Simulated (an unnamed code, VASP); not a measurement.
# Cross-check of TlBr between VASP and the unnamed code

Aim: how closely do two programs agree when they are given the same cell, functional and k mesh? The cell is taken from a series of runs on this material, whose earlier steps may have relaxed, scaled, displaced or heated it; both programs get it as it stands.

Method: plane waves, with VASP 6.6.1 beside it; HSE06, spin-orbit coupling, in the unnamed code.

### Step 1. The structure

Symmetry: Pm-3m, No. 221, cubic system. The conventional cell has a = 3.980 Å, b = 3.980 Å, c = 3.980 Å, α = 90.00°, β = 90.00°, γ = 90.00°. Nearest to Tl lie 8 Br at 3.45 Å. Nearest to Br lie 8 Tl at 3.45 Å. Farther neighbours and most contacts between anions are not listed.

Coordinates:

```xyz
2
Lattice="3.9800 0.0000 0.0000 0.0000 3.9800 0.0000 0.0000 0.0000 3.9800" Properties=species:S:1:pos:R:3 pbc="T T T"
Tl    0.0000    0.0000    0.0000
Br    1.9900    1.9900    1.9900
```

### Step 2. VASP: single point, HSE06, spin-orbit coupling

With cell and atoms fixed, the geometry can't cause a difference; cores, projectors, grids and the points listed under the comparison can.

Lines of VASP's logs that name or quote its potential files are left out.

The run reads the wave functions of an earlier VASP run, which isn't shown here.

Contents of INCAR:

```
SYSTEM = TlBr
PREC = Accurate
ENCUT = 400
EDIFF = 1E-06
NELM = 100
ISMEAR = 0
SIGMA = 0.01
LREAL = .FALSE.
ALGO = Normal
LHFCALC = .TRUE.
AEXX = 0.25
GGA = PE
HFSCREEN = 0.208
LASPH = .TRUE.
LNONCOLLINEAR = .TRUE.
MAGMOM = 0 0 0 0 0 0
NBANDS = 32
GGA_COMPAT = .FALSE.
LSORBIT = .TRUE.
PRECFOCK = Fast
LORBIT = 11
LWAVE = .FALSE.
LCHARG = .FALSE.
KPAR = 8
ISIF = 2
```

Contents of POSCAR:

```
TlBr
1.0
    3.9800000000      0.0000000000      0.0000000000
    0.0000000000      3.9800000000      0.0000000000
    0.0000000000      0.0000000000      3.9800000000
Tl Br
1 1
Direct
    0.0000000000      0.0000000000      0.0000000000
    0.5000000000      0.5000000000      0.5000000000
```

Contents of KPOINTS:

```
Automatic mesh
0
Gamma
4 4 4
0 0 0
```

Potentials, in the order of the species: Tl_d and Br (PBE family, release 64).

On the command line:

```sh
$ mpirun -np 8 vasp_ncl
```

Numbers of over 12 decimals in the logs are rounded to 6 here.

The log of the run:

```text
[banner, memory and clock lines left out]
running    8 mpi-ranks, on    1 nodes
 distrk:  each k-point on    1 cores,    8 groups
 distr:  one band on    1 cores,    1 groups

 POSCAR found type information on POSCAR TlBr
 POSCAR found :  2 types and       2 ions
|                                                                             |
|           W    W    AA    RRRRR   N    N  II  N    N   GGGG   !!!           |
|           W    W   A  A   R    R  NN   N  II  NN   N  G    G  !!!           |
|           W    W  A    A  R    R  N N  N  II  N N  N  G       !!!           |
|           W WW W  AAAAAA  RRRRR   N  N N  II  N  N N  G  GGG   !            |
|           WW  WW  A    A  R   R   N   NN  II  N   NN  G    G                |
|           W    W  A    A  R    R  N    N  II  N    N   GGGG   !!!           |
|                                                                             |
|     For optimal performance we recommend to set                             |
|       NCORE = 2 up to number-of-cores-per-socket                            |
|     NCORE specifies how many cores store one orbital (NPAR=cpu/NCORE).      |
|     This setting can greatly improve the performance of VASP for DFT.       |
|     The default, NCORE=1 might be grossly inefficient on modern             |
|     multi-core architectures or massively parallel machines. Do your        |
|     Unfortunately you need to use the default for GW and RPA                |
|     calculations (for HF NCORE is supported but not extensively tested      |
|     yet).                                                                   |
|                                                                             |

 LDA part: xc-table for (Slater+PW92), standard interpolation
 found WAVECAR, reading the header
 POSCAR, INCAR and KPOINTS ok, starting setup
 FFT: planning ... GRIDC
 FFT: planning ... GRID_SOFT
 FFT: planning ... GRID
 reading WAVECAR
 the WAVECAR file was read successfully
 initial charge from wavefunction
 entering main loop
       N       E                     dE             d eps       ncg     rms          rms(c)
DAV:   1    -0.677734770593E+01   -0.67773E+01   -0.31722E-01   640   0.424E+00    0.835E-01
DAV:   2    -0.677898409687E+01   -0.16364E-02   -0.30397E-02   664   0.875E-01    0.487E-01
DAV:   3    -0.677735094905E+01    0.16331E-02   -0.27819E-03   720   0.391E-01    0.249E-01
DAV:   4    -0.677709537287E+01    0.25558E-03   -0.63544E-04   688   0.175E-01    0.148E-01
DAV:   5    -0.677703715874E+01    0.58214E-04   -0.73224E-05   720   0.627E-02    0.882E-02
DAV:   6    -0.677701110123E+01    0.26058E-04   -0.10937E-05   712   0.271E-02    0.507E-02
DAV:   7    -0.677700184515E+01    0.92561E-05   -0.46684E-06   696   0.160E-02    0.282E-02
DAV:   8    -0.677699892577E+01    0.29194E-05   -0.17352E-06   688   0.955E-03    0.157E-02
DAV:   9    -0.677699806935E+01    0.85642E-06   -0.62167E-07   512   0.582E-03
   1 F= -.67769981E+01 E0= -.67769981E+01  d E =-.295400E-16  mag=    -0.0000     0.0000     0.0000
```

OUTCAR, selected parts (step 2):

```text
ion  position               nearest neighbor table
   1  0.000  0.000  0.000-   2 3.45   2 3.45   2 3.45   2 3.45   2 3.45   2 3.45   2 3.45   2 3.45

  LATTYP: Found a simple cubic cell.
 ALAT       =     3.9800000000

 Subroutine GETGRP returns: Found 48 space group operations
 (whereof 48 operations were pure point group operations)

The static configuration has the point symmetry O_h .

 Found     10 irreducible k-points:

   k-points           NKPTS =     10   k-points in BZ     NKDIM =     64   number of bands    NBANDS=     32

   dimension x,y,z NGX =    28 NGY =   28 NGZ =   28
   dimension x,y,z NGXF=    56 NGYF=   56 NGZF=   56

   ENCUT  =  400.0 eV  29.40 Ry    5.42 a.u.   6.49  6.49  6.49*2*pi/ulx,y,z

   NELECT =      20.0000    total number of electrons

 k-points in reciprocal lattice and weights: Automatic mesh
   0.00000000  0.00000000  0.00000000       0.016
   0.25000000  0.00000000  0.00000000       0.094
   0.50000000  0.00000000  0.00000000       0.047
   0.25000000  0.25000000  0.00000000       0.188
   0.50000000  0.25000000  0.00000000       0.188
   0.50000000  0.50000000  0.00000000       0.047
   0.25000000  0.25000000  0.25000000       0.125
   0.50000000  0.25000000  0.25000000       0.188
   0.50000000  0.50000000  0.25000000       0.094
   0.50000000  0.50000000  0.50000000       0.016

  exchange ACFDT corr.  =         0.00000000  see jH, gK, PRB 81, 115126

 average (electrostatic) potential at core
       1 -80.1040       2 -58.3162

 E-fermi :   1.9679

 k-point     1 :       0.0000    0.0000    0.0000
  band No.  band energies     occupation
    ...
     16      -0.1238      1.00000
     17       0.4502      1.00000
     18       0.4502      1.00000
     19       0.4502      1.00000
     20       0.4502      1.00000
     21       8.8277      0.00000
     22       8.8277      0.00000
     23       9.7184      0.00000
     24       9.7184      0.00000
     25       9.7184      0.00000
    ...

 k-point     2 :       0.2500    0.0000    0.0000
  band No.  band energies     occupation
    ...
     16       0.2228      1.00000
     17       0.7006      1.00000
     18       0.7006      1.00000
     19       0.9200      1.00000
     20       0.9200      1.00000
     21       6.5533      0.00000
     22       6.5533      0.00000
     23       8.8768      0.00000
     24       8.8768      0.00000
     25       9.8455      0.00000
    ...

 k-point     3 :       0.5000    0.0000    0.0000
  band No.  band energies     occupation
    ...
     16       0.5565      1.00000
     17       0.9776      1.00000
     18       0.9776      1.00000
     19       1.9133      1.00000
     20       1.9133      1.00000
     21       4.3135      0.00000
     22       4.3135      0.00000
     23       8.0766      0.00000
     24       8.0766      0.00000
     25       9.0014      0.00000
    ...

  Total        0.3215209      0.3215209      0.3215209     -0.0000000     -0.0000000     -0.0000000
  in kB        8.1709124      8.1709124      8.1709124     -0.0000000     -0.0000000     -0.0000000
  external PRESSURE =       8.1709124 kB  Pullay stress =       0.0000000 kB

  energy-cutoff  :      400.00
  volume of cell :       63.04
      direct lattice vectors                 reciprocal lattice vectors
     3.980000000  0.000000000  0.000000000     0.251256281  0.000000000  0.000000000
     0.000000000  3.980000000  0.000000000     0.000000000  0.251256281  0.000000000
     0.000000000  0.000000000  3.980000000     0.000000000  0.000000000  0.251256281

 POSITION                                       TOTAL-FORCE (eV/Angst)
 -----------------------------------------------------------------------------------
      0.00000      0.00000      0.00000         0.000000      0.000000      0.000000
      1.99000      1.99000      1.99000         0.000000      0.000000      0.000000
 -----------------------------------------------------------------------------------
    total drift:                               -0.000000     -0.000001     -0.000000

  FREE ENERGIE OF THE ION-ELECTRON SYSTEM (eV)
  ---------------------------------------------------
  free  energy   TOTEN  =        -6.7769980693 eV

  energy  without entropy=       -6.7769980693  energy(sigma->0) =       -6.77699807

 Spin-Orbit-Coupling matrix elements
 Ion:    1  E_soc:     -0.3442259
 Ion:    2  E_soc:     -0.0565768

 total charge
# of ion       s       p       d       tot
------------------------------------------
    1        1.338   0.114   9.688  11.140
    2        1.608   3.272   0.006   4.886
--------------------------------------------------
tot          2.945   3.386   9.694  16.025

 magnetization (x)
# of ion       s       p       d       tot
------------------------------------------
    1        0.000  -0.000  -0.000  -0.000
    2        0.000   0.000   0.000   0.000
--------------------------------------------------
tot          0.000  -0.000  -0.000  -0.000

 magnetization (y)
# of ion       s       p       d       tot
------------------------------------------
    1       -0.000   0.000   0.000  -0.000
    2        0.000  -0.000  -0.000  -0.000
--------------------------------------------------
tot         -0.000  -0.000   0.000  -0.000

 magnetization (z)
# of ion       s       p       d       tot
------------------------------------------
    1        0.000  -0.000  -0.000   0.000
    2        0.000   0.000   0.000   0.000
--------------------------------------------------
tot          0.000   0.000  -0.000   0.000

[... 3 further parts left out ...]
```

The k-mesh is coarse for exact exchange; levels may shift by about 0.1 eV on a finer one. VASP adds spin-orbit coupling inside the spheres on scalar-relativistic partial waves, which describe the 6p1/2 states imperfectly, so such gaps can be off by a tenth of an eV or more.

[end of part 1 of 2]

[Lines on the potential files, build, host, timing and source positions are cut from VASP's logs without a mark.]

[Logs are printed without paths, hosts, clocks, repeated set-up lines and the standing remarks that a program may print on its own settings, such as how far it seeks lower states.]

[Hosts, paths, dates, database ids (printed as entryN), source tags and the programs' standing remarks are cut or masked in the printed files.]

[VASP runs that did not converge can be left out without a line of their own.]
